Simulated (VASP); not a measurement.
# YSe (Fm-3m) in VASP: notebook

YSe is run at these levels: r2SCAN; tasks: single point.

Program: VASP 6.6.1. These are calculated values, not measurements. Logs are shortened: lines on timing, memory, paths and dates and some standing lists are left out, and cuts for length are marked.

## 1. The cell of the first run

Symmetry: Fm-3m, No. 225, cubic system. The conventional cell has a = 5.703 Å, b = 5.703 Å, c = 5.703 Å, α = 90.00°, β = 90.00°, γ = 90.00°. Y (site symmetry m-3m) has 6 Se at 2.85 Å within 3.8 Å. Se (site symmetry m-3m) has 6 Y at 2.85 Å within 3.8 Å.

## 2. Single point, r2SCAN

POSCAR reads:

```
YSe
1.0
    0.0000000000      2.8515000000      2.8515000000
    2.8515000000      0.0000000000      2.8515000000
    2.8515000000      2.8515000000      0.0000000000
Y Se
1 1
Direct
    0.5000000000      0.5000000000      0.5000000000
    0.0000000000      0.0000000000      0.0000000000
```

INCAR.step1 reads:

```
SYSTEM = YSe
PREC     = Accurate       ! precision mode
ENCUT    = 520            ! plane-wave cutoff, eV
ISMEAR   = 0              ! smearing method
SIGMA    = 0.1            ! smearing width, eV
LREAL    = .False.        ! projectors in reciprocal space
LASPH    = .True.         ! aspherical terms in the spheres
NELM     = 80             ! most SCF steps
NBANDS   = 16             ! bands
GGA      = PE             ! functional
ALGO     = Normal         ! electronic algorithm
EDIFF    = 1E-4           ! SCF threshold, eV
LWAVE    = .True.         ! write WAVECAR
LCHARG   = .False.        ! write CHGCAR
```

INCAR.step2 reads:

```
SYSTEM = YSe
PREC     = Accurate       ! precision mode
ENCUT    = 520            ! plane-wave cutoff, eV
EDIFF    = 1E-7           ! SCF threshold, eV
ISMEAR   = 0              ! smearing method
SIGMA    = 0.1            ! smearing width, eV
LREAL    = .False.        ! projectors in reciprocal space
LASPH    = .True.         ! aspherical terms in the spheres
NELM     = 80             ! most SCF steps
ALGO     = Normal         ! electronic algorithm
ISIF     = 2              ! what is computed and relaxed
LWAVE    = .False.        ! write WAVECAR
LCHARG   = .False.        ! write CHGCAR
METAGGA  = R2SCAN         ! meta-GGA
LMIXTAU  = .True.       
NBANDS   = 16             ! bands
ISTART   = 1
```

KPOINTS reads:

```
regular mesh
0
Gamma
  6 6 6
  0 0 0
```

Potentials or basis: VASP PAW PBE potentials, release 64 (Y_sv, Se).

Command:

```
cat potpaw_PBE.64/Y_sv/POTCAR potpaw_PBE.64/Se/POTCAR > POTCAR
cp INCAR.step1 INCAR
mpirun -np 1 vasp_std > vasp.out
cp INCAR.step2 INCAR
mpirun -np 1 vasp_std > vasp.out
```

OUTCAR:

```text
SYSTEM = YSe
   PREC = Accurate
   ENCUT = 520
   EDIFF = 1E-7
   ISMEAR = 0
   LREAL = .False.
   LASPH = .True.
   NELM = 80
   ISIF = 2
   METAGGA = R2SCAN
   ISTART = 1

 ion  position               nearest neighbor table
   1  0.500  0.500  0.500-   2 2.85   2 2.85   2 2.85   2 2.85   2 2.85   2 2.85
   2  0.000  0.000  0.000-   1 2.85   1 2.85   1 2.85   1 2.85   1 2.85   1 2.85

  LATTYP: Found a face centered cubic cell.
 ALAT       =     5.7030000000

  Lattice vectors:

 A1 = (   0.0000000000,   2.8515000000,   2.8515000000)
 A2 = (   2.8515000000,   0.0000000000,   2.8515000000)
 A3 = (   2.8515000000,   2.8515000000,   0.0000000000)

Analysis of symmetry for initial positions (statically):
=====================================================================
 Subroutine PRICEL returns:
 Original cell was already a primitive cell.

 Routine SETGRP: Setting up the symmetry group for a
 face centered cubic supercell.

 Subroutine GETGRP returns: Found 48 space group operations
 (whereof 48 operations were pure point group operations)
 out of a pool of 48 trial point group operations.

The static configuration has the point symmetry O_h .

Analysis of symmetry for dynamics (positions and initial velocities):
=====================================================================
 Subroutine PRICEL returns:
 Original cell was already a primitive cell.

 Routine SETGRP: Setting up the symmetry group for a
 face centered cubic supercell.

 Subroutine GETGRP returns: Found 48 space group operations
 (whereof 48 operations were pure point group operations)
 out of a pool of 48 trial point group operations.

The dynamic configuration has the point symmetry O_h .

 Subroutine INISYM returns: Found 48 space group operations
 (whereof 48 operations are pure point group operations),
 and found     1 'primitive' translations

----------------------------------------------------------------------------------------

                                     Primitive cell

  volume of cell :      46.3714

  direct lattice vectors                    reciprocal lattice vectors
     0.000000000  2.851500000  2.851500000    -0.175346309  0.175346309  0.175346309
     2.851500000  0.000000000  2.851500000     0.175346309 -0.175346309  0.175346309
     2.851500000  2.851500000  0.000000000     0.175346309  0.175346309 -0.175346309

  length of vectors
     4.032629973  4.032629973  4.032629973     0.303708716  0.303708716  0.303708716

  position of ions in fractional coordinates (direct lattice)
     0.500000000  0.500000000  0.500000000
     0.000000000  0.000000000  0.000000000

  ion indices of the primitive-cell ions
   primitive index   ion index
                 1           1
                 2           2

----------------------------------------------------------------------------------------

 KPOINTS: regular mesh

Automatic generation of k-mesh.
 Grid dimensions read from file:
 generate k-points for:    6    6    6

 Generating k-lattice:

  Cartesian coordinates                     Fractional coordinates (reciprocal lattice)
    -0.029224385  0.029224385  0.029224385     0.166666667  0.000000000  0.000000000
     0.029224385 -0.029224385  0.029224385     0.000000000  0.166666667  0.000000000
     0.029224385  0.029224385 -0.029224385     0.000000000  0.000000000  0.166666667

  Length of vectors
     0.050618119  0.050618119  0.050618119

  Shift w.r.t. Gamma in fractional coordinates (k-lattice)
     0.000000000  0.000000000  0.000000000

 Subroutine IBZKPT returns following result:
 ===========================================

 Found     16 irreducible k-points:

 Following reciprocal coordinates:
            Coordinates               Weight
  0.000000  0.000000  0.000000      1.000000
  0.166667  0.000000  0.000000      8.000000
  0.333333  0.000000  0.000000      8.000000
  0.500000  0.000000  0.000000      4.000000
  0.166667  0.166667  0.000000      6.000000
  0.333333  0.166667  0.000000     24.000000
[... 8 lines left out ...]
 -0.333333  0.333333  0.166667     24.000000
[... 44 lines left out ...]

 val. band max:        6.4100679433   @ k =   0.1667   0.0000   0.0000
 cond. band min:       6.6438459133   @ k =   0.1667   0.0000   0.0000
 fundamental gap:      0.2337779701
 Fermi energy:         6.4560128871

 k-point     1 :       0.0000    0.0000    0.0000
  band No.  band energies     occupation
      1     -38.9879      2.00000
      2     -18.2997      2.00000
      3     -18.2997      2.00000
      4     -18.2997      2.00000
      5      -9.7203      2.00000
      6       2.8800      2.00000
[... 8 lines left out ...]
     15      12.9265      0.00000
     16      18.6666      0.00000

 k-point     2 :       0.1667    0.0000    0.0000
  band No.  band energies     occupation
      1     -38.9833      2.00000
      2     -18.3821      2.00000
      3     -18.3041      2.00000
      4     -18.3041      2.00000
      5      -9.4587      2.00000
      6       1.5128      2.00000
[... 8 lines left out ...]
     15      13.8914      0.00000
     16      16.6020      0.00000

 k-point     3 :       0.3333    0.0000    0.0000
  band No.  band energies     occupation
      1     -38.9741      2.00000
      2     -18.5394      2.00000
      3     -18.3129      2.00000
      4     -18.3129      2.00000
      5      -8.8931      2.00000
      6      -0.2699      2.00000
[... 8 lines left out ...]
     15      14.2290      0.00000
     16      14.2545      0.00000

 k-point     4 :       0.5000    0.0000    0.0000
  band No.  band energies     occupation
      1     -38.9694      2.00000
      2     -18.6146      2.00000
      3     -18.3173      2.00000
      4     -18.3173      2.00000
      5      -8.5790      2.00000
      6      -1.0073      2.00000
[... 8 lines left out ...]
     15      12.5042      0.00000
     16      12.5042      0.00000
[... 172 lines left out ...]
 k-point    14 :       0.5000    0.3333    0.1667
  band No.  band energies     occupation
      1     -38.9680      2.00000
      2     -18.5095      2.00000
      3     -18.3945      2.00000
      4     -18.3448      2.00000
      5      -8.8792      2.00000
      6      -0.0981      2.00000
[... 8 lines left out ...]
     15      12.9108      0.00000
     16      14.2201      0.00000

 k-point    15 :      -0.3333    0.3333    0.1667
  band No.  band energies     occupation
      1     -38.9649      2.00000
      2     -18.5154      2.00000
      3     -18.4185      2.00000
      4     -18.3628      2.00000
      5      -8.7938      2.00000
      6      -0.0054      2.00000
[... 8 lines left out ...]
     15      13.9564      0.00000
     16      14.5036      0.00000

 k-point    16 :      -0.3333    0.5000    0.1667
  band No.  band energies     occupation
      1     -38.9634      2.00000
      2     -18.4843      2.00000
      3     -18.4191      2.00000
      4     -18.4029      2.00000
      5      -8.9218      2.00000
      6       0.5421      2.00000
[... 8 lines left out ...]
     15      14.0245      0.00000
     16      15.3091      0.00000

------------------------ aborting loop because EDIFF is reached ----------------------------------------

  FORCE on cell =-STRESS in cart. coord.  units (eV):
  Direction    XX          YY          ZZ          XY          YZ          ZX
  --------------------------------------------------------------------------------------
  -------------------------------------------------------------------------------------
  Total        0.7552198      0.7552198      0.7552198      0.0000000     -0.0000000      0.0000000
  in kB       26.0935908     26.0935908     26.0935908      0.0000000     -0.0000000      0.0000000
  external PRESSURE =      26.0935908 kB  Pullay stress =       0.0000000 kB

 VOLUME and BASIS-vectors are now :
 -----------------------------------------------------------------------------
  energy-cutoff  :      520.00
  volume of cell :       46.37
      direct lattice vectors                 reciprocal lattice vectors
     0.000000000  2.851500000  2.851500000    -0.175346309  0.175346309  0.175346309
     2.851500000  0.000000000  2.851500000     0.175346309 -0.175346309  0.175346309
     2.851500000  2.851500000  0.000000000     0.175346309  0.175346309 -0.175346309

 POSITION                                       TOTAL-FORCE (eV/Angst)
 -----------------------------------------------------------------------------------
      2.85150      2.85150      2.85150         0.000000      0.000000      0.000000
      0.00000      0.00000      0.00000        -0.000000     -0.000000     -0.000000
 -----------------------------------------------------------------------------------
    total drift:                                0.000000     -0.000000      0.000000

  FREE ENERGIE OF THE ION-ELECTRON SYSTEM (eV)
  ---------------------------------------------------
  free  energy   TOTEN  =       -38.6421021833 eV

  energy  without entropy=      -38.6402864824  energy(sigma->0) =      -38.64119433
```

Run time: 2.4 min. Hardware: 1 thread of Intel Xeon 8259CL, shared host; peak memory 0.19 GiB.

Results:

```yaml
Free_energy: -38.6421 eV
Pressure: 2.6 GPa
Band_gap_on_the_k_mesh: zero (an odd number of electrons rules out a gap without spin polarisation)
```

Levels at points of the mesh, in eV from the Fermi level:
| k point | band 6 | band 7 | band 8 | band 9 | band 10 | band 11 | band 12 | band 13 |
| --- | --- | --- | --- | --- | --- | --- | --- | --- |
| (0.00, 0.00, 0.00) | -3.58 | -3.58 | -3.58 | -0.30 | -0.30 | -0.30 | 0.52 | 0.52 |
| (0.50, 0.00, 0.00) | -7.46 | -5.47 | -5.47 | 1.79 | 2.35 | 2.35 | 2.46 | 5.72 |
| (0.50, 0.50, 0.00) | -6.09 | -4.47 | -4.47 | -2.32 | 1.67 | 2.83 | 3.25 | 3.25 |

Caveat: the PAW data sets were made with another functional, which shifts forces and pressure a little.

## 3. Single point, r2SCAN (22.44 Å³/atom)

This run uses another cell than the first one, of 22.44 Å³/atom.

POSCAR reads:

```
YSe
1.0
    0.0000000000      2.8207782908      2.8207782908
    2.8207782908      0.0000000000      2.8207782908
    2.8207782908      2.8207782908      0.0000000000
Y Se
1 1
Direct
    0.5000000000      0.5000000000      0.5000000000
    0.0000000000      0.0000000000      0.0000000000
```

INCAR.step1 reads:

```
PREC = Accurate
ENCUT = 520
ISMEAR = 0
SIGMA = 0.1
LREAL = False
LASPH = True
NELM = 100
NBANDS = 16
GGA = PE
ALGO = Normal
EDIFF = 1E-4
LWAVE = True
LCHARG = False
```

INCAR.step2 reads:

```
PREC = Accurate
ENCUT = 520
EDIFF = 1E-6
ISMEAR = 0
SIGMA = 0.1
LREAL = False
LASPH = True
NELM = 100
ALGO = Normal
ISIF = 2
LWAVE = False
LCHARG = True
METAGGA = R2SCAN
LMIXTAU = True
LELF = True
LVHAR = True
NBANDS = 16
ISTART = 1
```

KPOINTS reads:

```
Automatic mesh
0
Gamma
  12 12 12
```

Potentials or basis: VASP PAW PBE potentials, release 64 (Y_sv, Se).

Command:

```
cat potpaw_PBE.64/Y_sv/POTCAR potpaw_PBE.64/Se/POTCAR > POTCAR
cp INCAR.step1 INCAR
mpirun -np 1 vasp_std > vasp.out
cp INCAR.step2 INCAR
mpirun -np 1 vasp_std > vasp.out
```

Run time: 5.1 min. Hardware: 1 thread of Intel Xeon 8259CL, shared host; peak memory 0.23 GiB.

Results (log left out):

* Free energy: -38.5845 eV
* Pressure: 6.0 GPa
* Band gap on the k mesh: zero (an odd number of electrons rules out a gap without spin polarisation)

Levels at points of the mesh, in eV from the Fermi level:
| k point | band 5 | band 6 | band 7 | band 8 | band 9 | band 10 | band 11 | band 12 | band 13 | band 14 |
| --- | --- | --- | --- | --- | --- | --- | --- | --- | --- | --- |
| (0.00, 0.00, 0.00) | -16.23 | -3.50 | -3.50 | -3.50 | -0.26 | -0.26 | -0.26 | 0.60 | 0.60 | 1.48 |
| (0.50, 0.00, 0.00) | -14.98 | -7.53 | -5.49 | -5.49 | 1.92 | 2.53 | 2.53 | 2.66 | 5.91 | 5.91 |
| (0.50, 0.50, 0.00) | -15.57 | -6.06 | -4.41 | -4.41 | -2.36 | 1.80 | 3.10 | 3.47 | 3.47 | 3.93 |

Caveat: the cell stands under pressure; the PAW data sets were made with another functional, which shifts forces and pressure a little.

## 4. Single point, r2SCAN (23.16 Å³/atom)

POSCAR reads:

```
YSe
1.0
    0.0000000000      2.8504728760      2.8504728760
    2.8504728760      0.0000000000      2.8504728760
    2.8504728760      2.8504728760      0.0000000000
Y Se
1 1
Direct
    0.5000000000      0.5000000000      0.5000000000
    0.0000000000      0.0000000000      0.0000000000
```

INCAR.step1 reads:

```
ALGO     = Normal         # electronic algorithm
EDIFF    = 1E-4           # SCF threshold, eV
ENCUT    = 520            # plane-wave cutoff, eV
GGA      = PE             # functional
ISMEAR   = 0              # smearing method
LASPH    = True           # aspherical terms in the spheres
LCHARG   = False          # write CHGCAR
LREAL    = False          # projectors in reciprocal space
LWAVE    = True           # write WAVECAR
NBANDS   = 16             # bands
NELM     = 60             # most SCF steps
PREC     = Accurate       # precision mode
SIGMA    = 0.1            # smearing width, eV
```

INCAR.step2 reads:

```
ALGO     = Normal         # electronic algorithm
EDIFF    = 1E-6           # SCF threshold, eV
ENCUT    = 520            # plane-wave cutoff, eV
ISIF     = 2              # what is computed and relaxed
ISMEAR   = 0              # smearing method
ISTART   = 1            
LASPH    = True           # aspherical terms in the spheres
LCHARG   = False          # write CHGCAR
LMIXTAU  = True         
LREAL    = False          # projectors in reciprocal space
LWAVE    = False          # write WAVECAR
METAGGA  = R2SCAN         # meta-GGA
NBANDS   = 16             # bands
NELM     = 60             # most SCF steps
PREC     = Accurate       # precision mode
SIGMA    = 0.1            # smearing width, eV
```

KPOINTS reads:

```
k-points
0
Gamma
  12 12 12
```

Command:

```
cat potpaw_PBE.64/Y_sv/POTCAR potpaw_PBE.64/Se/POTCAR > POTCAR
cp INCAR.step1 INCAR
mpirun -np 1 vasp_std > vasp.out
cp INCAR.step2 INCAR
mpirun -np 1 vasp_std > vasp.out
```

Run time: 5.3 min. Hardware: 1 thread of Intel Xeon 8259CL, shared host; peak memory 0.23 GiB.

It converged, with:

```yaml
Free_energy: -38.6230 eV
Pressure: 2.7 GPa
Band_gap_on_the_k_mesh: zero (an odd number of electrons rules out a gap without spin polarisation)
```

Levels at points of the mesh, in eV from the Fermi level:
| k point | band 5 | band 6 | band 7 | band 8 | band 9 | band 10 | band 11 | band 12 | band 13 | band 14 |
| --- | --- | --- | --- | --- | --- | --- | --- | --- | --- | --- |
| (0.00, 0.00, 0.00) | -16.13 | -3.52 | -3.52 | -3.52 | -0.24 | -0.24 | -0.24 | 0.58 | 0.58 | 1.23 |
| (0.50, 0.00, 0.00) | -14.98 | -7.41 | -5.42 | -5.42 | 1.85 | 2.42 | 2.42 | 2.53 | 5.78 | 5.78 |
| (0.50, 0.50, 0.00) | -15.50 | -6.03 | -4.42 | -4.42 | -2.26 | 1.73 | 2.89 | 3.32 | 3.32 | 3.70 |

Caveat: the PAW data sets were made with another functional, which shifts forces and pressure a little.

## 5. Single point, r2SCAN (24.59 Å³/atom)

This run uses another cell than the first one, of 24.59 Å³/atom.

POSCAR reads:

```
YSe
1.0
    0.0000000000      2.9080737056      2.9080737056
    2.9080737056      0.0000000000      2.9080737056
    2.9080737056      2.9080737056      0.0000000000
Y Se
1 1
Direct
    0.5000000000      0.5000000000      0.5000000000
    0.0000000000      0.0000000000      0.0000000000
```

INCAR.step1 reads:

```
SYSTEM = YSe
ALGO = Normal
EDIFF = 1E-4
ENCUT = 520
GGA = PE
ISMEAR = 0
LASPH = .True.
LCHARG = .False.
LREAL = .False.
LWAVE = .True.
NBANDS = 16
NELM = 80
PREC = Accurate
SIGMA = 0.1
```

INCAR.step2 reads:

```
SYSTEM = YSe
ALGO = Normal
EDIFF = 1E-6
ENCUT = 520
ISIF = 2
ISMEAR = 0
ISTART = 1
LASPH = .True.
LCHARG = .False.
LMIXTAU = .True.
LREAL = .False.
LWAVE = .False.
METAGGA = R2SCAN
NBANDS = 16
NELM = 80
PREC = Accurate
SIGMA = 0.1
```

KPOINTS reads:

```
k-points
0
Gamma
  12 12 12
  0 0 0
```

Command:

```
cat potpaw_PBE.64/Y_sv/POTCAR potpaw_PBE.64/Se/POTCAR > POTCAR
cp INCAR.step1 INCAR
mpirun -np 1 vasp_std > vasp.out
cp INCAR.step2 INCAR
mpirun -np 1 vasp_std > vasp.out
```

Wall time 4.5 min (1 thread of Intel Xeon 8259CL, shared host); peak memory 0.25 GiB.

Results (log left out):

- Free energy: -38.6240 eV
- Pressure: -2.4 GPa
- Band gap on the k mesh: zero (an odd number of electrons rules out a gap without spin polarisation)

Levels at points of the mesh, in eV from the Fermi level:
```tsv
k point	band 7	band 8	band 9	band 10	band 11	band 12
(0.00, 0.00, 0.00)	-3.56	-3.56	-0.21	-0.21	-0.21	0.55
(0.50, 0.00, 0.00)	-5.27	-5.27	1.72	2.22	2.22	2.29
(0.50, 0.50, 0.00)	-4.42	-4.42	-2.09	1.61	2.52	3.05
```

Caveat: the PAW data sets were made with another functional, which shifts forces and pressure a little.

## 6. Single point, r2SCAN (25.31 Å³/atom)

This run uses another cell than the first one, of 25.31 Å³/atom.

POSCAR reads:

```
YSe
1.0
    0.0000000000      2.9360376683      2.9360376683
    2.9360376683      0.0000000000      2.9360376683
    2.9360376683      2.9360376683      0.0000000000
Y Se
1 1
Direct
    0.5000000000      0.5000000000      0.5000000000
    0.0000000000      0.0000000000      0.0000000000
```

INCAR.step1 reads:

```
PREC = Accurate
ENCUT = 520
ISMEAR = 0
SIGMA = 0.1
LREAL = False
LASPH = True
NELM = 80
NBANDS = 16
GGA = PE
ALGO = Normal
EDIFF = 1E-4
LWAVE = True
LCHARG = False
```

INCAR.step2 reads:

```
PREC = Accurate
ENCUT = 520
EDIFF = 1E-6
ISMEAR = 0
SIGMA = 0.1
LREAL = False
LASPH = True
NELM = 80
ALGO = Normal
ISIF = 2
LWAVE = False
LCHARG = False
METAGGA = R2SCAN
LMIXTAU = True
NBANDS = 16
ISTART = 1
```

KPOINTS reads:

```
Automatic mesh
0
Gamma
  12 12 12
```

Potentials or basis: VASP PAW PBE potentials, release 64 (Y_sv, Se).

Command:

```
cat potpaw_PBE.64/Y_sv/POTCAR potpaw_PBE.64/Se/POTCAR > POTCAR
cp INCAR.step1 INCAR
mpirun -np 1 vasp_std > vasp.out
cp INCAR.step2 INCAR
mpirun -np 1 vasp_std > vasp.out
```

Wall time 3.7 min (1 thread of Intel Xeon 8259CL, shared host); peak memory 0.24 GiB.

The run converged. Its results:

- Free energy: -38.5939 eV
- Pressure: -4.4 GPa
- Band gap on the k mesh: zero (an odd number of electrons rules out a gap without spin polarisation)

Levels at points of the mesh, in eV from the Fermi level:
```tsv
k point	band 6	band 7	band 8	band 9	band 10	band 11	band 12	band 13
(0.00, 0.00, 0.00)	-3.56	-3.56	-3.56	-0.20	-0.20	-0.20	0.53	0.53
(0.50, 0.00, 0.00)	-7.08	-5.20	-5.20	1.66	2.13	2.13	2.19	5.34
(0.50, 0.50, 0.00)	-5.92	-4.41	-4.41	-2.02	1.55	2.35	2.92	2.92
```

Caveat: the cell stands under tension; the PAW data sets were made with another functional, which shifts forces and pressure a little.

## 7. Overview

```tsv
cell	k mesh	gap on the mesh (eV)	pressure (GPa)
a = 4.033 Å, angles 60.0°, 2 atoms	6 × 6 × 6	none	2.6
a = 3.989 Å, angles 60.0°, 2 atoms	12 × 12 × 12	none	6.0
a = 4.031 Å, angles 60.0°, 2 atoms	12 × 12 × 12	none	2.7
a = 4.113 Å, angles 60.0°, 2 atoms	12 × 12 × 12	none	-2.4
a = 4.152 Å, angles 60.0°, 2 atoms	12 × 12 × 12	none	-4.4
```

Alike in all rows: task single point; level r2SCAN; potentials or basis VASP PAW PBE potentials, release 64 (Y_sv, Se); no spin polarisation; cutoff (eV) 520; smearing gaussian 0.1 eV.

Caveats: the PAW data sets were made with another functional, which shifts forces and pressure a little; the cell stands under pressure (at least some runs); the cell stands under tension (at least some runs).

Total energies depend on the potentials used, so only differences within one code and one set of settings carry meaning.
